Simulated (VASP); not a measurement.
# Si (Cmm2) in VASP: single point with r2SCAN

Aim: the single point of Si with r2SCAN.

All numbers are computed with VASP 6.6.1; they aren't measurements. Logs are shortened: lines on timing, memory, paths and dates and some standing lists are left out, and cuts for length are marked.

### Step 1. The cell of the first run

It takes space group Cmm2 (No. 35, orthorhombic). Conventional cell: a = 7.681 Å, b = 7.681 Å, c = 5.431 Å, α = 90.00°, β = 90.00°, γ = 90.00°. Si (site symmetry mm2) has 4 Si at 2.30 to 2.40 Å within 3.0 Å. Si (site symmetry mm2) has 4 Si at 2.35 Å within 3.1 Å. Si (site symmetry 2) has 4 Si at 2.35 Å within 3.1 Å. Within 3.1 Å of Si (site symmetry m) lie 4 Si at 2.35 to 2.40 Å. Within 3.0 Å of Si (site symmetry m) lie 4 Si at 2.30 to 2.35 Å.

### Step 2. Single point, r2SCAN (atom 1 (Si) moved -0.090 Å along Cartesian [0 0 1])

POSCAR reads:

```
Si
1.0
    5.4309400000      0.0000000000      0.0000000000
    0.0000000000     -5.4309400000      0.0000000000
    0.0000000000      0.0000000000     -5.4309400000
Si
8
Direct
    0.5000000000      0.0000000000      0.0165717169
    0.0000000000      0.5000000000      0.0000000000
    0.0000000000      0.0000000000      0.5000000000
    0.5000000000      0.5000000000      0.5000000000
    0.7500000000      0.7500000000      0.7500000000
    0.2500000000      0.2500000000      0.7500000000
    0.2500000000      0.7500000000      0.2500000000
    0.7500000000      0.2500000000      0.2500000000
```

INCAR.step1 reads:

```
PREC = Accurate
ENCUT = 520
ISMEAR = 0
SIGMA = 0.05
LREAL = F
LASPH = T
NELM = 100
NBANDS = 26
GGA = PE
ALGO = Normal
EDIFF = 1E-4
LWAVE = T
LCHARG = F
```

INCAR.step2 reads:

```
PREC = Accurate
ENCUT = 520
EDIFF = 1E-6
ISMEAR = 0
SIGMA = 0.05
LREAL = F
LASPH = T
NELM = 100
ALGO = Normal
ISIF = 2
LWAVE = F
LCHARG = F
METAGGA = R2SCAN
LMIXTAU = T
NBANDS = 26
ISTART = 1
```

KPOINTS reads:

```
Automatic mesh
0
Gamma
  6 6 6
```

Potentials or basis: VASP PAW PBE potentials, release 64 (Si).

Run with:

```console
> cat potpaw_PBE.64/Si/POTCAR > POTCAR
> cp INCAR.step1 INCAR
> mpirun -np 1 vasp_std > vasp.out
> cp INCAR.step2 INCAR
> mpirun -np 1 vasp_std > vasp.out
```

OUTCAR:

```text
PREC = Accurate
   ENCUT = 520
   EDIFF = 1E-6
   ISMEAR = 0
   LREAL = F
   LASPH = T
   NELM = 100
   ISIF = 2
   METAGGA = R2SCAN
   ISTART = 1

 ion  position               nearest neighbor table
   1  0.500  0.000  0.017-   7 2.30   8 2.30   5 2.40   6 2.40
   2  0.000  0.500  0.000-   5 2.35   6 2.35   7 2.35   8 2.35
   3  0.000  0.000  0.500-   5 2.35   6 2.35   7 2.35   8 2.35
   4  0.500  0.500  0.500-   5 2.35   6 2.35   7 2.35   8 2.35
   5  0.750  0.750  0.750-   2 2.35   3 2.35   4 2.35   1 2.40
   6  0.250  0.250  0.750-   2 2.35   3 2.35   4 2.35   1 2.40
   7  0.250  0.750  0.250-   1 2.30   2 2.35   3 2.35   4 2.35
   8  0.750  0.250  0.250-   1 2.30   2 2.35   3 2.35   4 2.35

  LATTYP: Found a simple cubic cell.
 ALAT       =     5.4309400000

  Lattice vectors:

 A1 = (   5.4309400000,   0.0000000000,   0.0000000000)
 A2 = (   0.0000000000,  -5.4309400000,   0.0000000000)
 A3 = (   0.0000000000,   0.0000000000,  -5.4309400000)

Analysis of symmetry for initial positions (statically):
=====================================================================
 Subroutine PRICEL returns:
 Original cell was already a primitive cell.

 Routine SETGRP: Setting up the symmetry group for a
 simple cubic supercell.

 Subroutine GETGRP returns: Found  4 space group operations
 (whereof  2 operations were pure point group operations)
 out of a pool of 48 trial point group operations.

The static configuration has the point symmetry C_2 .
 The point group associated with its full space group is C_2v.

Analysis of symmetry for dynamics (positions and initial velocities):
=====================================================================
 Subroutine PRICEL returns:
 Original cell was already a primitive cell.

 Routine SETGRP: Setting up the symmetry group for a
 simple cubic supercell.

 Subroutine GETGRP returns: Found  4 space group operations
 (whereof  2 operations were pure point group operations)
 out of a pool of 48 trial point group operations.

The dynamic configuration has the point symmetry C_2 .
 The point group associated with its full space group is C_2v.

 Subroutine INISYM returns: Found  4 space group operations
 (whereof  2 operations are pure point group operations),
 and found     1 'primitive' translations
[... 107 lines left out ...]
   EDIFF  = 0.1E-05   stopping-criterion for ELM
   LREAL  =      F    real-space projection
   EDIFFG = 0.1E-04   stopping-criterion for IOM
   NSW    =      0    number of steps for IOM
   IBRION =     -1    ionic relax: 0-MD 1-quasi-New 2-CG
   NFREE  =      0    steps in history (QN), initial steepest desc. (CG)
   ISIF   =      2    stress and relaxation
   ISYM   =      2    0-nonsym 1-usesym 2-fastsym
   POTIM  = 0.5000    time-step for ionic-motion
   TEBEG  =    0.0;   TEEND  =   0.0 temperature during run
   PSTRESS=    0.0 pullay stress
   NELECT =      32.0000    total number of electrons
   NUPDOWN=      -1.0000    fix difference up-down
   EMIN   =  10.00;   EMAX   =-10.00  energy-range for DOS
   EFERMI =   0.00;   METHOD = LEGACY
   ISMEAR =     0;   SIGMA  =   0.05  broadening in eV -4-tet -1-fermi 0-gaus
   EFERMI_NEDOS =   21; number of points for ismear=-14 and -15
   IALGO  =     38    algorithm
   IMIX   =      4    mixing-type and parameters
     AMIX     =   0.40;   BMIX     =  1.00
     AMIX_MAG =   1.60;   BMIX_MAG =  1.00
  volume/ion in A,a.u.               =      20.02       135.12
  Fermi-wavevector in a.u.,A,eV,Ry     =   0.957010  1.808487 12.461143  0.915868
  Thomas-Fermi vector in A             =   2.085990
   LORBIT       =      0    0 simple, 1 ext, 2 COOP (PROOUT), +10 PAW based schemes
   METAGGA = R2SCAN    functional components
   LHFCALC =     F    Hartree Fock is set to
   AEXX    =    0.0000 exact exchange contribution
   IVDW    =     0    specifies the selected vdW correction
   LEPSILON=     F    determine dielectric tensor
   LRPA    =     F    only Hartree local field effects (RPA)
 non-spin polarized calculation
 Gauss-broadening in eV      SIGMA  =   0.05
  energy-cutoff  :      520.00
  volume of cell :      160.19
 maximum number of plane-waves:      4337
   NGX = 21   NGY = 21   NGZ = 21

 number of electron      32.0000004 magnetization

 Free energy of the ion-electron system (eV)
  ---------------------------------------------------
  ext. energy  EPLUGINS =         0.00000000
  ---------------------------------------------------
  free energy    TOTEN  =       -70.14255265 eV

  energy without entropy =      -70.14255265  energy(sigma->0) =      -70.14255265

 E-fermi :   6.1082     XC(G=0):  -9.8548

 val. band max:        5.8531097268   @ k =   0.0000   0.0000   0.0000
 cond. band min:       6.4996234644   @ k =   0.0000   0.0000   0.1667
 fundamental gap:      0.6465137376
 Fermi energy:         6.1081784630

 k-point     1 :       0.0000    0.0000    0.0000
  band No.  band energies     occupation
      1      -6.7937      2.00000
      2      -2.5720      2.00000
      3      -2.5005      2.00000
      4      -2.4229      2.00000
      5      -2.4226      2.00000
      6      -2.3502      2.00000
[... 685 lines left out ...]
     25      11.2245      0.00000
     26      11.2736      0.00000

 [... further k-points ...]

------------------------ aborting loop because EDIFF is reached ----------------------------------------

  FORCE on cell =-STRESS in cart. coord.  units (eV):
  Direction    XX          YY          ZZ          XY          YZ          ZX
  --------------------------------------------------------------------------------------
  -------------------------------------------------------------------------------------
  Total        0.6158787      0.6158787      0.4581307     -0.8805789      0.0000000      0.0000000
  in kB        6.1600001      6.1600001      4.5822100     -8.8075238      0.0000000      0.0000000
  external PRESSURE =       5.6340701 kB  Pullay stress =       0.0000000 kB

 VOLUME and BASIS-vectors are now :
 -----------------------------------------------------------------------------
  energy-cutoff  :      520.00
  volume of cell :      160.19
      direct lattice vectors                 reciprocal lattice vectors
     5.430940000  0.000000000  0.000000000     0.184130187  0.000000000  0.000000000
     0.000000000 -5.430940000  0.000000000     0.000000000 -0.184130187  0.000000000
     0.000000000  0.000000000 -5.430940000     0.000000000  0.000000000 -0.184130187

 POSITION                                       TOTAL-FORCE (eV/Angst)
 -----------------------------------------------------------------------------------
      2.71547      0.00000     -0.09000         0.000000      0.000000      1.276464
      0.00000     -2.71547      0.00000         0.000000      0.000000      0.163985
      0.00000      0.00000     -2.71547         0.000000      0.000000     -0.092438
      2.71547     -2.71547     -2.71547         0.000000      0.000000     -0.092438
      4.07320     -4.07320     -4.07320        -0.198416     -0.198416     -0.301310
      1.35773     -1.35773     -4.07320         0.198416      0.198416     -0.301310
      1.35773     -4.07320     -1.35773        -0.247939      0.247939     -0.326477
      4.07320     -1.35773     -1.35773         0.247939     -0.247939     -0.326477
 -----------------------------------------------------------------------------------
    total drift:                                0.000000     -0.000000     -0.000056

  FREE ENERGIE OF THE ION-ELECTRON SYSTEM (eV)
  ---------------------------------------------------
  free  energy   TOTEN  =       -70.1425526468 eV

  energy  without entropy=      -70.1425526468  energy(sigma->0) =      -70.14255265
```

OSZICAR.step1:

```text
N       E                     dE             d eps       ncg     rms          rms(c)
DAV:   1     0.677406700634E+02    0.67741E+02   -0.12116E+04  2704   0.102E+03
DAV:   2    -0.387638148486E+02   -0.10650E+03   -0.98407E+02  3534   0.150E+02
DAV:   3    -0.439616454558E+02   -0.51978E+01   -0.51210E+01  3448   0.302E+01
DAV:   4    -0.440453612046E+02   -0.83716E-01   -0.83540E-01  3422   0.495E+00
DAV:   5    -0.440471665573E+02   -0.18054E-02   -0.18038E-02  3376   0.682E-01    0.978E+00
DAV:   6    -0.435452224344E+02    0.50194E+00   -0.24241E-01  3110   0.189E+00    0.598E+00
DAV:   7    -0.433181307363E+02    0.22709E+00   -0.50924E-01  3152   0.284E+00    0.361E-01
DAV:   8    -0.433224820497E+02   -0.43513E-02   -0.32003E-02  3180   0.764E-01    0.144E-01
DAV:   9    -0.433233127241E+02   -0.83067E-03   -0.13588E-03  3422   0.186E-01    0.118E-01
DAV:  10    -0.433235149928E+02   -0.20227E-03   -0.23832E-04  2912   0.667E-02    0.257E-02
DAV:  11    -0.433235416068E+02   -0.26614E-04   -0.39029E-05  1834   0.324E-02
   1 F= -.43323542E+02 E0= -.43323542E+02  d E =-.615601E-12
```

It took 3.4 min on 1 thread of Intel Xeon 6975P-C (Granite Rapids), shared host; peak memory 0.33 GiB.

Results:

| Item | Value |
| --- | --- |
| Free energy | -70.1426 eV |
| Pressure | 0.6 GPa |
| Largest force | 1.276 eV/Å |
| Band gap on the k mesh | 0.65 eV |

Forces on the atoms (eV/Å):
```
Si   0.000  0.000  1.276
Si   0.000  0.000  0.164
Si   0.000  0.000 -0.092
Si   0.000  0.000 -0.092
Si  -0.198 -0.198 -0.301
Si   0.198  0.198 -0.301
Si  -0.248  0.248 -0.326
Si   0.248 -0.248 -0.326
```

Caveat: the cell differs from its parent crystal (atom 1 (Si) moved -0.090 Å along Cartesian [0 0 1]); the PAW data sets were made with another functional, which shifts forces and pressure a little.
